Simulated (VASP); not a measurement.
# Li2Pd (P6/mmm) in VASP: notebook

Runs on Li2Pd. Level: r2SCAN. Tasks: single point.

Program: VASP 6.6.1. These are calculated values, not measurements. Logs are shortened: lines on timing, memory, paths and dates and some standing lists are left out, and cuts for length are marked.

### 1 Starting point

The structure is hexagonal, space group P6/mmm (No. 191). Conventional cell: a = 4.076 Å, b = 4.076 Å, c = 2.630 Å, α = 90.00°, β = 90.00°, γ = 120.00°. Li (site symmetry -6m2) has 5 Li at 2.35 to 2.63 Å and 6 Pd at 2.70 Å as nearest neighbours. Pd (site symmetry 6/mmm) has 2 Pd at 2.63 Å and 12 Li at 2.70 Å as nearest neighbours.

### 2 Single point, r2SCAN

POSCAR

```
Li2Pd
1.0
    4.0762961818      0.0000000000      0.0000000000
   -2.0381480909      3.5301767663      0.0000000000
    0.0000000000      0.0000000000      2.6299930837
Li Pd
2 1
Direct
    0.3333333333      0.6666666667      0.5000000000
    0.6666666667      0.3333333333      0.5000000000
    0.0000000000      0.0000000000      0.0000000000
```

INCAR.step1

```
SYSTEM = Li2Pd
ALGO = Normal
EDIFF = 1E-4
ENCUT = 520
GGA = PE
ISMEAR = -1
LASPH = .TRUE.
LCHARG = .FALSE.
LREAL = .FALSE.
LWAVE = .TRUE.
NBANDS = 15
NELM = 80
PREC = Accurate
SIGMA = 0.15
```

INCAR.step2

```
SYSTEM = Li2Pd
ALGO = Normal
EDIFF = 1E-6
ENCUT = 520
ISIF = 2
ISMEAR = -1
ISTART = 1
LASPH = .TRUE.
LCHARG = .FALSE.
LMIXTAU = .TRUE.
LREAL = .FALSE.
LWAVE = .FALSE.
METAGGA = R2SCAN
NBANDS = 15
NELM = 80
PREC = Accurate
SIGMA = 0.15
```

KPOINTS

```
k-points
0
G
  6 6 8
  0 0 0
```

Potentials or basis: VASP PAW PBE potentials, release 64 (Li_sv, Pd).

The run is started by

```bash
$ cat potpaw_PBE.64/Li_sv/POTCAR potpaw_PBE.64/Pd/POTCAR > POTCAR
$ cp INCAR.step1 INCAR
$ mpirun -np 1 vasp_std > vasp.out
$ cp INCAR.step2 INCAR
$ mpirun -np 1 vasp_std > vasp.out
```

OUTCAR:

```text
SYSTEM = Li2Pd
   EDIFF = 1E-6
   ENCUT = 520
   ISIF = 2
   ISMEAR = -1
   ISTART = 1
   LASPH = .TRUE.
   LREAL = .FALSE.
   METAGGA = R2SCAN
   NELM = 80
   PREC = Accurate

 ion  position               nearest neighbor table
   1  0.333  0.667  0.500-   2 2.35   2 2.35   2 2.35   3 2.70   3 2.70   3 2.70   3 2.70   3 2.70
                             3 2.70
   2  0.667  0.333  0.500-   1 2.35   1 2.35   1 2.35   3 2.70   3 2.70   3 2.70   3 2.70   3 2.70
                             3 2.70
   3  0.000  0.000  0.000-   1 2.70   2 2.70   1 2.70   2 2.70   2 2.70   2 2.70   1 2.70   1 2.70
                             2 2.70   2 2.70   1 2.70   1 2.70

  LATTYP: Found a hexagonal cell.
 ALAT       =     4.0762961818
 C/A-ratio  =     0.6451918522

  Lattice vectors:

 A1 = (   4.0762961818,   0.0000000000,   0.0000000000)
 A2 = (  -2.0381480909,   3.5301767663,   0.0000000000)
 A3 = (   0.0000000000,   0.0000000000,   2.6299930837)

Analysis of symmetry for initial positions (statically):
=====================================================================
 Subroutine PRICEL returns:
 Original cell was already a primitive cell.

 Routine SETGRP: Setting up the symmetry group for a
 hexagonal supercell.

 Subroutine GETGRP returns: Found 24 space group operations
 (whereof 24 operations were pure point group operations)
 out of a pool of 24 trial point group operations.

The static configuration has the point symmetry D_6h.

Analysis of symmetry for dynamics (positions and initial velocities):
=====================================================================
 Subroutine PRICEL returns:
 Original cell was already a primitive cell.

 Routine SETGRP: Setting up the symmetry group for a
 hexagonal supercell.

 Subroutine GETGRP returns: Found 24 space group operations
 (whereof 24 operations were pure point group operations)
 out of a pool of 24 trial point group operations.

The dynamic configuration has the point symmetry D_6h.

 Subroutine INISYM returns: Found 24 space group operations
 (whereof 24 operations are pure point group operations),
 and found     1 'primitive' translations

----------------------------------------------------------------------------------------

                                     Primitive cell

  volume of cell :      37.8457

  direct lattice vectors                    reciprocal lattice vectors
     4.076296182  0.000000000  0.000000000     0.245320741  0.141635967  0.000000000
    -2.038148091  3.530176766  0.000000000     0.000000000  0.283271934  0.000000000
     0.000000000  0.000000000  2.629993084     0.000000000  0.000000000  0.380229137

  length of vectors
     4.076296182  4.076296805  2.629993084     0.283271977  0.283271934  0.380229137

  position of ions in fractional coordinates (direct lattice)
     0.333333333  0.666666667  0.500000000
     0.666666667  0.333333333  0.500000000
     0.000000000  0.000000000  0.000000000

  ion indices of the primitive-cell ions
   primitive index   ion index
                 1           1
                 2           2
                 3           3

----------------------------------------------------------------------------------------

 KPOINTS: k-points

Automatic generation of k-mesh.
 Grid dimensions read from file:
 generate k-points for:    6    6    8

 Generating k-lattice:

  Cartesian coordinates                     Fractional coordinates (reciprocal lattice)
     0.040886790  0.023605995  0.000000000     0.166666667 -0.000000000  0.000000000
     0.000000000  0.047211989  0.000000000     0.000000000  0.166666667  0.000000000
     0.000000000  0.000000000  0.047528642     0.000000000  0.000000000  0.125000000

  Length of vectors
     0.047211996  0.047211989  0.047528642

  Shift w.r.t. Gamma in fractional coordinates (k-lattice)
     0.000000000  0.000000000  0.000000000

 Subroutine IBZKPT returns following result:
 ===========================================

 Found     35 irreducible k-points:

 Following reciprocal coordinates:
            Coordinates               Weight
  0.000000  0.000000  0.000000      1.000000
  0.166667  0.000000  0.000000      6.000000
  0.333333  0.000000  0.000000      6.000000
  0.500000  0.000000  0.000000      3.000000
  0.166667  0.166667  0.000000      6.000000
  0.333333  0.166667  0.000000     12.000000
[... 16 lines left out ...]
  0.166667  0.000000  0.375000     12.000000
  0.333333  0.000000  0.375000     12.000000
 [... further k-points ...]
   k-points           NKPTS =     35   k-points in BZ     NKDIM =     35   number of bands    NBANDS=     15
   number of dos      NEDOS =    301   number of ions     NIONS =      3
   total plane-waves  NPLWV =  18000
   dimension x,y,z NGX =    30 NGY =   30 NGZ =   20
   dimension x,y,z NGXF=    60 NGYF=   60 NGZF=   40
   ions per type =               2   1
   NGX,Y,Z   is equivalent  to a cutoff of  12.24, 12.24, 12.64 a.u.
   NGXF,Y,Z  is equivalent  to a cutoff of  24.47, 24.47, 25.28 a.u.
 SYSTEM =  Li2Pd
   PREC   = accura    normal or accurate (medium, high low for compatibility)
   ISTART =      1    job   : 0-new  1-cont  2-samecut
   ICHARG =      0    charge: 1-file 2-atom 10-const
   ISPIN  =      1    spin polarized calculation?
   LNONCOLLINEAR =      F non collinear calculations
   LSORBIT =      F    spin-orbit coupling
   LASPH  =      T    aspherical Exc in radial PAW
   ENCUT  =  520.0 eV  38.22 Ry    6.18 a.u.   7.58  7.58  4.89*2*pi/ulx,y,z
   NELM   =     80;   NELMIN=  2; NELMDL=  0     # of ELM steps
   EDIFF  = 0.1E-05   stopping-criterion for ELM
   LREAL  =      F    real-space projection
   EDIFFG = 0.1E-04   stopping-criterion for IOM
   NSW    =      0    number of steps for IOM
   IBRION =     -1    ionic relax: 0-MD 1-quasi-New 2-CG
   NFREE  =      0    steps in history (QN), initial steepest desc. (CG)
   ISIF   =      2    stress and relaxation
   ISYM   =      2    0-nonsym 1-usesym 2-fastsym
   POTIM  = 0.5000    time-step for ionic-motion
   TEBEG  =    0.0;   TEEND  =   0.0 temperature during run
   PSTRESS=    0.0 pullay stress
   NELECT =      16.0000    total number of electrons
   NUPDOWN=      -1.0000    fix difference up-down
   EMIN   =  10.00;   EMAX   =-10.00  energy-range for DOS
   EFERMI =   0.00;   METHOD = LEGACY
   ISMEAR =    -1;   SIGMA  =   0.15  broadening in eV -4-tet -1-fermi 0-gaus
   EFERMI_NEDOS =   21; number of points for ismear=-14 and -15
   IALGO  =     38    algorithm
   IMIX   =      4    mixing-type and parameters
     AMIX     =   0.40;   BMIX     =  1.00
     AMIX_MAG =   1.60;   BMIX_MAG =  1.00
  volume/ion in A,a.u.               =      12.62        85.13
  Fermi-wavevector in a.u.,A,eV,Ry     =   1.228691  2.321889 20.540454  1.509681
  Thomas-Fermi vector in A             =   2.363607
   LORBIT       =      0    0 simple, 1 ext, 2 COOP (PROOUT), +10 PAW based schemes
   METAGGA = R2SCAN    functional components
   LHFCALC =     F    Hartree Fock is set to
   AEXX    =    0.0000 exact exchange contribution
   IVDW    =     0    specifies the selected vdW correction
   LEPSILON=     F    determine dielectric tensor
   LRPA    =     F    only Hartree local field effects (RPA)
 non-spin polarized calculation
  energy-cutoff  :      520.00
  volume of cell :       37.85
 maximum number of plane-waves:      1054
   NGX = 15   NGY = 15   NGZ =  9

 number of electron      16.0000000 magnetization

 Free energy of the ion-electron system (eV)
  ---------------------------------------------------
  ext. energy  EPLUGINS =         0.00000000
  ---------------------------------------------------
  free energy    TOTEN  =       -28.75163059 eV

  energy without entropy =      -28.69874423  energy(sigma->0) =      -28.72518741

 E-fermi :   5.2898     XC(G=0): -11.0418

 val. band max:        5.2674962286   @ k =   0.5000   0.0000   0.3750
 cond. band min:       5.3171854429   @ k =   0.5000   0.0000   0.2500
 fundamental gap:      0.0496892143
 Fermi energy:         5.2897898066

 k-point     1 :       0.0000    0.0000    0.0000
  band No.  band energies     occupation
      1     -42.1632      2.00000
      2     -42.0322      2.00000
      3      -0.3587      2.00000
      4       1.1440      2.00000
      5       1.9105      2.00000
      6       1.9105      2.00000
      7       4.2063      1.99854
      8       4.2063      1.99854
      9       9.9705      0.00000
     10       9.9706      0.00000
     11      11.8692      0.00000
     12      11.8693      0.00000
     13      16.0360      0.00000
     14      17.5451      0.00000
     15      18.4242      0.00000

 k-point     2 :       0.1667    0.0000    0.0000
  band No.  band energies     occupation
      1     -42.1554      2.00000
      2     -42.0400      2.00000
      3      -0.1540      2.00000
      4       1.2234      2.00000
      5       1.9211      2.00000
      6       2.0917      2.00000
      7       4.1786      1.99879
      8       4.2007      1.99860
      9       7.9987      0.00000
     10       8.5304      0.00000
     11      13.0704      0.00000
     12      13.7234      0.00000
     13      16.6776      0.00000
     14      18.5758      0.00000
     15      18.8819      0.00000
[... 365 lines left out ...]
      3       1.6008      2.00000
      4       1.8471      2.00000
      5       1.9107      2.00000
      6       2.7101      2.00000
      7       2.8707      2.00000
      8       4.5965      1.98053
      9       9.2211      0.00000
     10      11.9562      0.00000
     11      12.1582      0.00000
     12      14.1449      0.00000
     13      15.0853      0.00000
     14      15.7517      0.00000
     15      19.4191      0.00000

 k-point    24 :       0.3333    0.0000    0.3750
  band No.  band energies     occupation
      1     -42.1068      2.00000
      2     -42.0352      2.00000
      3       1.5640      2.00000
      4       1.7288      2.00000
      5       2.2308      2.00000
      6       3.1191      2.00000
      7       3.1304      2.00000
      8       4.7371      1.95103
      9       7.5699      0.00000
     10      11.2793      0.00000
     11      11.5077      0.00000
     12      14.1328      0.00000
     13      15.2108      0.00000
     14      16.5041      0.00000
     15      18.7177      0.00000

 [... further k-points ...]

------------------------ aborting loop because EDIFF is reached ----------------------------------------

  FORCE on cell =-STRESS in cart. coord.  units (eV):
  Direction    XX          YY          ZZ          XY          YZ          ZX
  --------------------------------------------------------------------------------------
  -------------------------------------------------------------------------------------
  Total        1.2033873      1.2033878      1.9416328      0.0000000     -0.0000000      0.0000000
  in kB       50.9447227     50.9447434     82.1979322      0.0000000     -0.0000000      0.0000000
  external PRESSURE =      61.3624661 kB  Pullay stress =       0.0000000 kB

 VOLUME and BASIS-vectors are now :
 -----------------------------------------------------------------------------
  energy-cutoff  :      520.00
  volume of cell :       37.85
      direct lattice vectors                 reciprocal lattice vectors
     4.076296182  0.000000000  0.000000000     0.245320741  0.141635967  0.000000000
    -2.038148091  3.530176766  0.000000000     0.000000000  0.283271934  0.000000000
     0.000000000  0.000000000  2.629993084     0.000000000  0.000000000  0.380229137

 POSITION                                       TOTAL-FORCE (eV/Angst)
 -----------------------------------------------------------------------------------
     -0.00000      2.35345      1.31500         0.000000      0.000000     -0.000000
      2.03815      1.17673      1.31500         0.000000     -0.000000      0.000000
      0.00000      0.00000      0.00000        -0.000000      0.000000      0.000000
 -----------------------------------------------------------------------------------
    total drift:                                0.000000      0.000000      0.000000

  FREE ENERGIE OF THE ION-ELECTRON SYSTEM (eV)
  ---------------------------------------------------
  free  energy   TOTEN  =       -28.7516305931 eV

  energy  without entropy=      -28.6987442304  energy(sigma->0) =      -28.72518741
```

Wall time 35 s (1 thread of Intel Xeon 6975P-C (Granite Rapids), shared host); peak memory 0.16 GiB.

What came out:

```
Free energy            : -28.7516 eV
Band gap on the k mesh : none (metal or under the smearing width)
```

Caveat: the cutoff is under 1.25 times the usual one of these potentials, so pressure, stress and relaxed cells hold a basis-set (Pulay) error; the PAW data sets were made with another functional, which shifts forces and pressure a little.

### 3 Single point, r2SCAN

This run uses another cell than the first one, of 12.97 Å³/atom, 1.028 times its volume.

POSCAR

```
Li2Pd
1.0
    4.1136954836      0.0000000000      0.0000000000
   -2.0568477418      3.5625655183      0.0000000000
    0.0000000000      0.0000000000      2.6541228084
Li Pd
2 1
Direct
    0.3333333333      0.6666666667      0.5000000000
    0.6666666667      0.3333333333      0.5000000000
    0.0000000000      0.0000000000      0.0000000000
```

INCAR.step1

```
  PREC = Accurate
  ENCUT = 520
  ISMEAR = -1
  SIGMA = 0.15
  LREAL = False
  LASPH = True
  NELM = 60
  NBANDS = 15
  GGA = PE
  ALGO = Normal
  EDIFF = 1E-4
  LWAVE = True
  LCHARG = False
```

INCAR.step2

```
  PREC = Accurate
  ENCUT = 520
  EDIFF = 1E-6
  ISMEAR = -1
  SIGMA = 0.15
  LREAL = False
  LASPH = True
  NELM = 60
  ALGO = Normal
  ISIF = 2
  LWAVE = False
  LCHARG = True
  METAGGA = R2SCAN
  LMIXTAU = True
  LELF = True
  LVHAR = True
  NBANDS = 15
  ISTART = 1
```

KPOINTS

```
Automatic mesh
0
Gamma
  6 6 8
```

Potentials or basis: VASP PAW PBE potentials, release 64 (Li_sv, Pd).

The run is started by

```bash
$ cat potpaw_PBE.64/Li_sv/POTCAR potpaw_PBE.64/Pd/POTCAR > POTCAR
$ cp INCAR.step1 INCAR
$ mpirun -np 1 vasp_std > vasp.out
$ cp INCAR.step2 INCAR
$ mpirun -np 1 vasp_std > vasp.out
```

It took 26 s on 1 thread of Intel Xeon 6975P-C (Granite Rapids), shared host; peak memory 0.17 GiB.

The run converged. Its results:

```yaml
Free_energy: -28.7852 eV
Band_gap_on_the_k_mesh: none (metal or under the smearing width)
```

Levels at points of the mesh, in eV from the Fermi level:
```tsv
k point	band 4	band 5	band 6	band 7	band 8	band 9	band 10	band 11	band 12	band 13
(0.00, 0.00, 0.00)	-4.01	-3.27	-3.27	-1.07	-1.07	4.62	4.62	6.46	6.46	10.55
(0.50, 0.00, 0.00)	-3.64	-2.37	-1.91	-1.70	-1.17	-1.09	0.98	8.25	13.74	14.13
(0.00, 0.00, 0.50)	-3.53	-3.53	-2.32	-2.32	1.06	2.16	7.64	7.64	8.49	11.69
(0.50, 0.00, 0.50)	-3.75	-2.83	-1.90	-1.12	0.75	1.58	4.47	7.95	8.10	8.23
```

Caveat: the cutoff is under 1.25 times the usual one of these potentials, so pressure, stress and relaxed cells hold a basis-set (Pulay) error; the PAW data sets were made with another functional, which shifts forces and pressure a little.
